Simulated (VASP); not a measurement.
# SrTl2Pd (Cmcm) in VASP: single point with r2SCAN

Aim: the single point of SrTl2Pd with r2SCAN.

Program: VASP 6.6.1. These are calculated values, not measurements. Logs are shortened: lines on timing, memory, paths and dates and some standing lists are left out, and cuts for length are marked.

### Step 1. The cell of the first run

Symmetry: Cmcm, No. 63, orthorhombic system. The conventional cell has a = 4.471 Å, b = 11.239 Å, c = 8.248 Å, α = 90.00°, β = 90.00°, γ = 90.00°. Sr (site symmetry m2m) has 3 Pd at 3.18 to 3.31 Å and 10 Tl at 3.47 to 3.65 Å within 4.2 Å. Within 3.8 Å of Tl (site symmetry m) lie 3 Pd at 2.89 to 2.91 Å and 4 Tl at 3.28 to 3.41 Å and 5 Sr at 3.47 to 3.65 Å. Pd (site symmetry m2m) has 6 Tl at 2.89 to 2.91 Å and 3 Sr at 3.18 to 3.31 Å within 3.8 Å.

### Step 2. Single point, r2SCAN

POSCAR reads:

```
SrTl2Pd
1.0
    2.2354591200     -5.6197007800      0.0000000000
    2.2354591200      5.6197007800      0.0000000000
    0.0000000000      0.0000000000      8.2480219400
Sr Tl Pd
2 4 2
Direct
    0.5645214100      0.4354785900      0.7500000000
    0.4354785900      0.5645214100      0.2500000000
    0.8530427000      0.1469573000      0.5512127700
    0.1469573000      0.8530427000      0.0512127700
    0.1469573000      0.8530427000      0.4487872300
    0.8530427000      0.1469573000      0.9487872300
    0.7181995500      0.2818004500      0.2500000000
    0.2818004500      0.7181995500      0.7500000000
```

INCAR.step1 reads:

```
SYSTEM = SrTl2Pd
PREC = Accurate
ENCUT = 520
ISMEAR = -1
SIGMA = 0.1
LREAL = .FALSE.
LASPH = .TRUE.
NELM = 100
NBANDS = 56
GGA = PE
ALGO = Normal
EDIFF = 1E-4
LWAVE = .TRUE.
LCHARG = .FALSE.
KPAR = 4
```

INCAR.step2 reads:

```
SYSTEM = SrTl2Pd
PREC = Accurate
ENCUT = 520
EDIFF = 1E-6
ISMEAR = -1
SIGMA = 0.1
LREAL = .FALSE.
LASPH = .TRUE.
NELM = 100
ALGO = Normal
ISIF = 2
LWAVE = .FALSE.
LCHARG = .FALSE.
METAGGA = R2SCAN
LMIXTAU = .TRUE.
NBANDS = 56
ISTART = 1
KPAR = 4
```

KPOINTS reads:

```
Automatic mesh
0
G
  8 8 4
  0 0 0
```

Potentials or basis: VASP PAW PBE potentials, release 64 (Sr_sv, Tl_d, Pd).

Command:

```sh
$ cat potpaw_PBE.64/Sr_sv/POTCAR potpaw_PBE.64/Tl_d/POTCAR potpaw_PBE.64/Pd/POTCAR > POTCAR
$ cp INCAR.step1 INCAR
$ mpirun -np 4 vasp_std > vasp.out
$ cp INCAR.step2 INCAR
$ mpirun -np 4 vasp_std > vasp.out
```

OUTCAR:

```text
SYSTEM = SrTl2Pd
   PREC = Accurate
   ENCUT = 520
   EDIFF = 1E-6
   ISMEAR = -1
   LREAL = .FALSE.
   LASPH = .TRUE.
   NELM = 100
   ISIF = 2
   METAGGA = R2SCAN
   ISTART = 1

 ion  position               nearest neighbor table
   1  0.565  0.435  0.750-   8 3.18   8 3.31   8 3.31   5 3.47   4 3.47   5 3.47   4 3.47   3 3.63
                             6 3.63   3 3.65   6 3.65   3 3.65   6 3.65   2 4.37   2 4.37
   2  0.435  0.565  0.250-   7 3.18   7 3.31   7 3.31   6 3.47   3 3.47   6 3.47   3 3.47   4 3.63
                             5 3.63   5 3.65   4 3.65   5 3.65   4 3.65   1 4.37   1 4.37
   3  0.853  0.147  0.551-   8 2.89   8 2.89   7 2.91   6 3.28   5 3.33   5 3.33   5 3.41   2 3.47
                             2 3.47   1 3.63   1 3.65   1 3.65
   4  0.147  0.853  0.051-   7 2.89   7 2.89   8 2.91   5 3.28   6 3.33   6 3.33   6 3.41   1 3.47
                             1 3.47   2 3.63   2 3.65   2 3.65
   5  0.147  0.853  0.449-   7 2.89   7 2.89   8 2.91   4 3.28   3 3.33   3 3.33   3 3.41   1 3.47
                             1 3.47   2 3.63   2 3.65   2 3.65
   6  0.853  0.147  0.949-   8 2.89   8 2.89   7 2.91   3 3.28   4 3.33   4 3.33   4 3.41   2 3.47
                             2 3.47   1 3.63   1 3.65   1 3.65
   7  0.718  0.282  0.250-   4 2.89   5 2.89   4 2.89   5 2.89   3 2.91   6 2.91   2 3.18   2 3.31
                             2 3.31
   8  0.282  0.718  0.750-   3 2.89   6 2.89   3 2.89   6 2.89   4 2.91   5 2.91   1 3.18   1 3.31
                             1 3.31

  LATTYP: Found a base centered orthorhombic cell.
 ALAT       =     4.4709182400
 B/A-ratio  =     2.5138910972
 C/A-ratio  =     1.8448160976

  Lattice vectors:

 A1 = (   2.2354591200,  -5.6197007800,   0.0000000000)
 A2 = (   2.2354591200,   5.6197007800,   0.0000000000)
 A3 = (   0.0000000000,   0.0000000000,   8.2480219400)

Analysis of symmetry for initial positions (statically):
=====================================================================
 Subroutine PRICEL returns:
 Original cell was already a primitive cell.

 Routine SETGRP: Setting up the symmetry group for a
 base centered orthorhombic supercell.

 Subroutine GETGRP returns: Found  8 space group operations
 (whereof  4 operations were pure point group operations)
 out of a pool of  8 trial point group operations.

The static configuration has the point symmetry C_2h.
 The point group associated with its full space group is D_2h.

Analysis of symmetry for dynamics (positions and initial velocities):
=====================================================================
 Subroutine PRICEL returns:
 Original cell was already a primitive cell.

 Routine SETGRP: Setting up the symmetry group for a
 base centered orthorhombic supercell.

 Subroutine GETGRP returns: Found  8 space group operations
 (whereof  4 operations were pure point group operations)
 out of a pool of  8 trial point group operations.

The dynamic configuration has the point symmetry C_2h.
 The point group associated with its full space group is D_2h.

 Subroutine INISYM returns: Found  8 space group operations
 (whereof  4 operations are pure point group operations),
 and found     1 'primitive' translations

----------------------------------------------------------------------------------------

                                     Primitive cell

  volume of cell :     207.2334

  direct lattice vectors                    reciprocal lattice vectors
     2.235459120 -5.619700780  0.000000000     0.223667700 -0.088972709  0.000000000
     2.235459120  5.619700780  0.000000000     0.223667700  0.088972709  0.000000000
     0.000000000  0.000000000  8.248021940     0.000000000  0.000000000  0.121241191

  length of vectors
     6.048000854  6.048000854  8.248021940     0.240714318  0.240714318  0.121241191

  position of ions in fractional coordinates (direct lattice)
     0.564521410  0.435478590  0.750000000
     0.435478590  0.564521410  0.250000000
     0.853042700  0.146957300  0.551212770
     0.146957300  0.853042700  0.051212770
     0.146957300  0.853042700  0.448787230
     0.853042700  0.146957300  0.948787230
     0.718199550  0.281800450  0.250000000
     0.281800450  0.718199550  0.750000000

  ion indices of the primitive-cell ions
   primitive index   ion index
                 1           1
                 2           2
                 3           3
                 4           4
                 5           5
                 6           6
                 7           7
                 8           8

----------------------------------------------------------------------------------------

 KPOINTS: Automatic mesh

Automatic generation of k-mesh.
 Grid dimensions read from file:
 generate k-points for:    8    8    4

 Generating k-lattice:

  Cartesian coordinates                     Fractional coordinates (reciprocal lattice)
     0.027958463 -0.011121589  0.000000000     0.125000000  0.000000000  0.000000000
     0.027958463  0.011121589  0.000000000     0.000000000  0.125000000  0.000000000
     0.000000000  0.000000000  0.030310298     0.000000000  0.000000000  0.250000000

  Length of vectors
     0.030089290  0.030089290  0.030310298

  Shift w.r.t. Gamma in fractional coordinates (k-lattice)
     0.000000000  0.000000000  0.000000000

 Subroutine IBZKPT returns following result:
 ===========================================

 Found     63 irreducible k-points:

 Following reciprocal coordinates:
            Coordinates               Weight
  0.000000  0.000000  0.000000      1.000000
  0.125000  0.000000  0.000000      4.000000
  0.250000  0.000000  0.000000      4.000000
  0.375000 -0.000000  0.000000      4.000000
  0.500000  0.000000  0.000000      2.000000
  0.125000  0.125000  0.000000      2.000000
[... 16 lines left out ...]
  0.125000  0.000000  0.250000      8.000000
  0.250000  0.000000  0.250000      8.000000
 [... further k-points ...]
   k-points           NKPTS =     63   k-points in BZ     NKDIM =     63   number of bands    NBANDS=     56
   number of dos      NEDOS =    301   number of ions     NIONS =      8
   total plane-waves  NPLWV = 147456
   dimension x,y,z NGX =    48 NGY =   48 NGZ =   64
   dimension x,y,z NGXF=    96 NGYF=   96 NGZF=  128
   ions per type =               2   4   2
   NGX,Y,Z   is equivalent  to a cutoff of  13.19, 13.19, 12.90 a.u.
   NGXF,Y,Z  is equivalent  to a cutoff of  26.39, 26.39, 25.80 a.u.
 SYSTEM =  SrTl2Pd
   PREC   = accura    normal or accurate (medium, high low for compatibility)
   ISTART =      1    job   : 0-new  1-cont  2-samecut
   ICHARG =      0    charge: 1-file 2-atom 10-const
   ISPIN  =      1    spin polarized calculation?
   LNONCOLLINEAR =      F non collinear calculations
   LSORBIT =      F    spin-orbit coupling
   LASPH  =      T    aspherical Exc in radial PAW
   ENCUT  =  520.0 eV  38.22 Ry    6.18 a.u.  11.25 11.25 15.34*2*pi/ulx,y,z
   NELM   =    100;   NELMIN=  2; NELMDL=  0     # of ELM steps
   EDIFF  = 0.1E-05   stopping-criterion for ELM
   LREAL  =      F    real-space projection
   EDIFFG = 0.1E-04   stopping-criterion for IOM
   NSW    =      0    number of steps for IOM
   IBRION =     -1    ionic relax: 0-MD 1-quasi-New 2-CG
   NFREE  =      0    steps in history (QN), initial steepest desc. (CG)
   ISIF   =      2    stress and relaxation
   ISYM   =      2    0-nonsym 1-usesym 2-fastsym
   POTIM  = 0.5000    time-step for ionic-motion
   TEBEG  =    0.0;   TEEND  =   0.0 temperature during run
   PSTRESS=    0.0 pullay stress
   NELECT =      92.0000    total number of electrons
   NUPDOWN=      -1.0000    fix difference up-down
   EMIN   =  10.00;   EMAX   =-10.00  energy-range for DOS
   EFERMI =   0.00;   METHOD = LEGACY
   ISMEAR =    -1;   SIGMA  =   0.10  broadening in eV -4-tet -1-fermi 0-gaus
   EFERMI_NEDOS =   21; number of points for ismear=-14 and -15
   IALGO  =     38    algorithm
   IMIX   =      4    mixing-type and parameters
     AMIX     =   0.40;   BMIX     =  1.00
     AMIX_MAG =   1.60;   BMIX_MAG =  1.00
  volume/ion in A,a.u.               =      25.90       174.81
  Fermi-wavevector in a.u.,A,eV,Ry     =   1.248871  2.360024 21.220713  1.559678
  Thomas-Fermi vector in A             =   2.382938
   LORBIT       =      0    0 simple, 1 ext, 2 COOP (PROOUT), +10 PAW based schemes
   METAGGA = R2SCAN    functional components
   LHFCALC =     F    Hartree Fock is set to
   AEXX    =    0.0000 exact exchange contribution
   IVDW    =     0    specifies the selected vdW correction
   LEPSILON=     F    determine dielectric tensor
   LRPA    =     F    only Hartree local field effects (RPA)
 non-spin polarized calculation
  energy-cutoff  :      520.00
  volume of cell :      207.23
 maximum number of plane-waves:      5615
 NGX is ok and might be reduce to    48
   NGX = 23   NGY = 23   NGZ = 31

 number of electron      92.0000012 magnetization

 Free energy of the ion-electron system (eV)
  ---------------------------------------------------
  ext. energy  EPLUGINS =         0.00000000
  ---------------------------------------------------
  free energy    TOTEN  =      -292.82019784 eV

  energy without entropy =     -292.69160271  energy(sigma->0) =     -292.75590028

 E-fermi :   6.2051     XC(G=0): -10.9776

 val. band max:        6.2046600089   @ k =   0.2500   0.1250   0.2500
 cond. band min:       6.2532874026   @ k =   0.5000   0.1250   0.5000
 fundamental gap:      0.0486273937
 Fermi energy:         6.2050721482

 k-point     1 :       0.0000    0.0000    0.0000
  band No.  band energies     occupation
      1     -31.0941      2.00000
      2     -31.0903      2.00000
      3     -12.6273      2.00000
      4     -12.5386      2.00000
      5     -12.4828      2.00000
      6     -12.4787      2.00000
[... 48 lines left out ...]
     55      10.0410      0.00000
     56      10.3162      0.00000

 k-point     2 :       0.1250    0.0000    0.0000
  band No.  band energies     occupation
      1     -31.0936      2.00000
      2     -31.0899      2.00000
      3     -12.6249      2.00000
      4     -12.5377      2.00000
      5     -12.4953      2.00000
      6     -12.4850      2.00000
[... 48 lines left out ...]
     55      10.6953      0.00000
     56      10.9362      0.00000
[... 1237 lines left out ...]
     55      10.2216      0.00000
     56      10.6167      0.00000

 k-point    24 :       0.2500    0.0000    0.2500
  band No.  band energies     occupation
      1     -31.0920      2.00000
      2     -31.0894      2.00000
      3     -12.6080      2.00000
      4     -12.5498      2.00000
      5     -12.5227      2.00000
      6     -12.5131      2.00000
[... 48 lines left out ...]
     55      10.4139      0.00000
     56      10.9983      0.00000

 [... further k-points ...]
[... 5 lines left out ...]
  --------------------------------------------------------------------------------------
  -------------------------------------------------------------------------------------
  Total        0.1005719      0.1501694     -0.0297330      0.0000000      0.0000000      0.0000000
  in kB        0.7775483      1.1609999     -0.2298736      0.0000000      0.0000000      0.0000000
  external PRESSURE =       0.5695582 kB  Pullay stress =       0.0000000 kB

 VOLUME and BASIS-vectors are now :
 -----------------------------------------------------------------------------
  energy-cutoff  :      520.00
  volume of cell :      207.23
      direct lattice vectors                 reciprocal lattice vectors
     2.235459120 -5.619700780  0.000000000     0.223667700 -0.088972709  0.000000000
     2.235459120  5.619700780  0.000000000     0.223667700  0.088972709  0.000000000
     0.000000000  0.000000000  8.248021940     0.000000000  0.000000000  0.121241191

 POSITION                                       TOTAL-FORCE (eV/Angst)
 -----------------------------------------------------------------------------------
      2.23546     -0.72518      6.18602         0.000000      0.005071      0.000000
      2.23546      0.72518      2.06201         0.000000     -0.005071      0.000000
      2.23546     -3.96799      4.54642         0.000000     -0.003521      0.003268
      2.23546      3.96799      0.42240         0.000000      0.003521      0.003268
      2.23546      3.96799      3.70161         0.000000      0.003521     -0.003268
      2.23546     -3.96799      7.82562         0.000000     -0.003521     -0.003268
      2.23546     -2.45243      2.06201         0.000000     -0.002871     -0.000000
      2.23546      2.45243      6.18602         0.000000      0.002871     -0.000000
 -----------------------------------------------------------------------------------
    total drift:                                0.000000      0.000000      0.000000

  FREE ENERGIE OF THE ION-ELECTRON SYSTEM (eV)
  ---------------------------------------------------
  free  energy   TOTEN  =      -292.8201978447 eV

  energy  without entropy=     -292.6916027061  energy(sigma->0) =     -292.75590028
```

Wall time 15 min (4 MPI ranks of Intel Xeon Platinum 8259CL at 2.50GHz (Skylake/Cascade Lake), shared host); peak memory 0.84 GiB.

What came out:

| Property | Result |
| --- | --- |
| Free energy | -292.8202 eV |
| Pressure | 0.1 GPa |
| Largest force | 0.005 eV/Å |
| Band gap on the k mesh | zero (band 46 reaches 7.92 eV, above the bottom of band 47 at 5.41 eV) |

Forces on the atoms (eV/Å):
```
Sr   0.000  0.005  0.000
Sr   0.000 -0.005  0.000
Tl   0.000 -0.004  0.003
Tl   0.000  0.004  0.003
Tl   0.000  0.004 -0.003
Tl   0.000 -0.004 -0.003
Pd   0.000 -0.003  0.000
Pd   0.000  0.003  0.000
```

Levels at points of the mesh, in eV from the Fermi level:
| k point | band 42 | band 43 | band 44 | band 45 | band 46 | band 47 | band 48 | band 49 | band 50 | band 51 |
| --- | --- | --- | --- | --- | --- | --- | --- | --- | --- | --- |
| (0.00, 0.00, 0.00) | -2.24 | -1.45 | -1.30 | -0.62 | 0.09 | 0.42 | 1.95 | 2.03 | 2.08 | 2.17 |
| (0.50, 0.00, 0.00) | -2.17 | -2.11 | -1.94 | -1.09 | -0.99 | -0.80 | 0.28 | 0.90 | 2.31 | 2.66 |
| (0.50, 0.50, 0.00) | -2.24 | -1.97 | -1.51 | 0.16 | 1.71 | 1.77 | 1.81 | 2.49 | 2.79 | 3.01 |
| (0.00, 0.00, 0.50) | -2.12 | -1.47 | -1.47 | -0.50 | -0.50 | 0.78 | 0.78 | 1.98 | 1.98 | 2.93 |
| (0.50, 0.00, 0.50) | -2.37 | -2.11 | -2.11 | -1.04 | -1.04 | -0.28 | -0.28 | 1.78 | 1.78 | 2.02 |
| (0.50, 0.50, 0.50) | -2.60 | -0.79 | -0.79 | 0.47 | 0.47 | 0.84 | 0.84 | 2.33 | 2.33 | 3.03 |

Caveat: the PAW data sets were made with another functional, which shifts forces and pressure a little; spin-orbit coupling is left out, which moves the levels of the heavy elements.
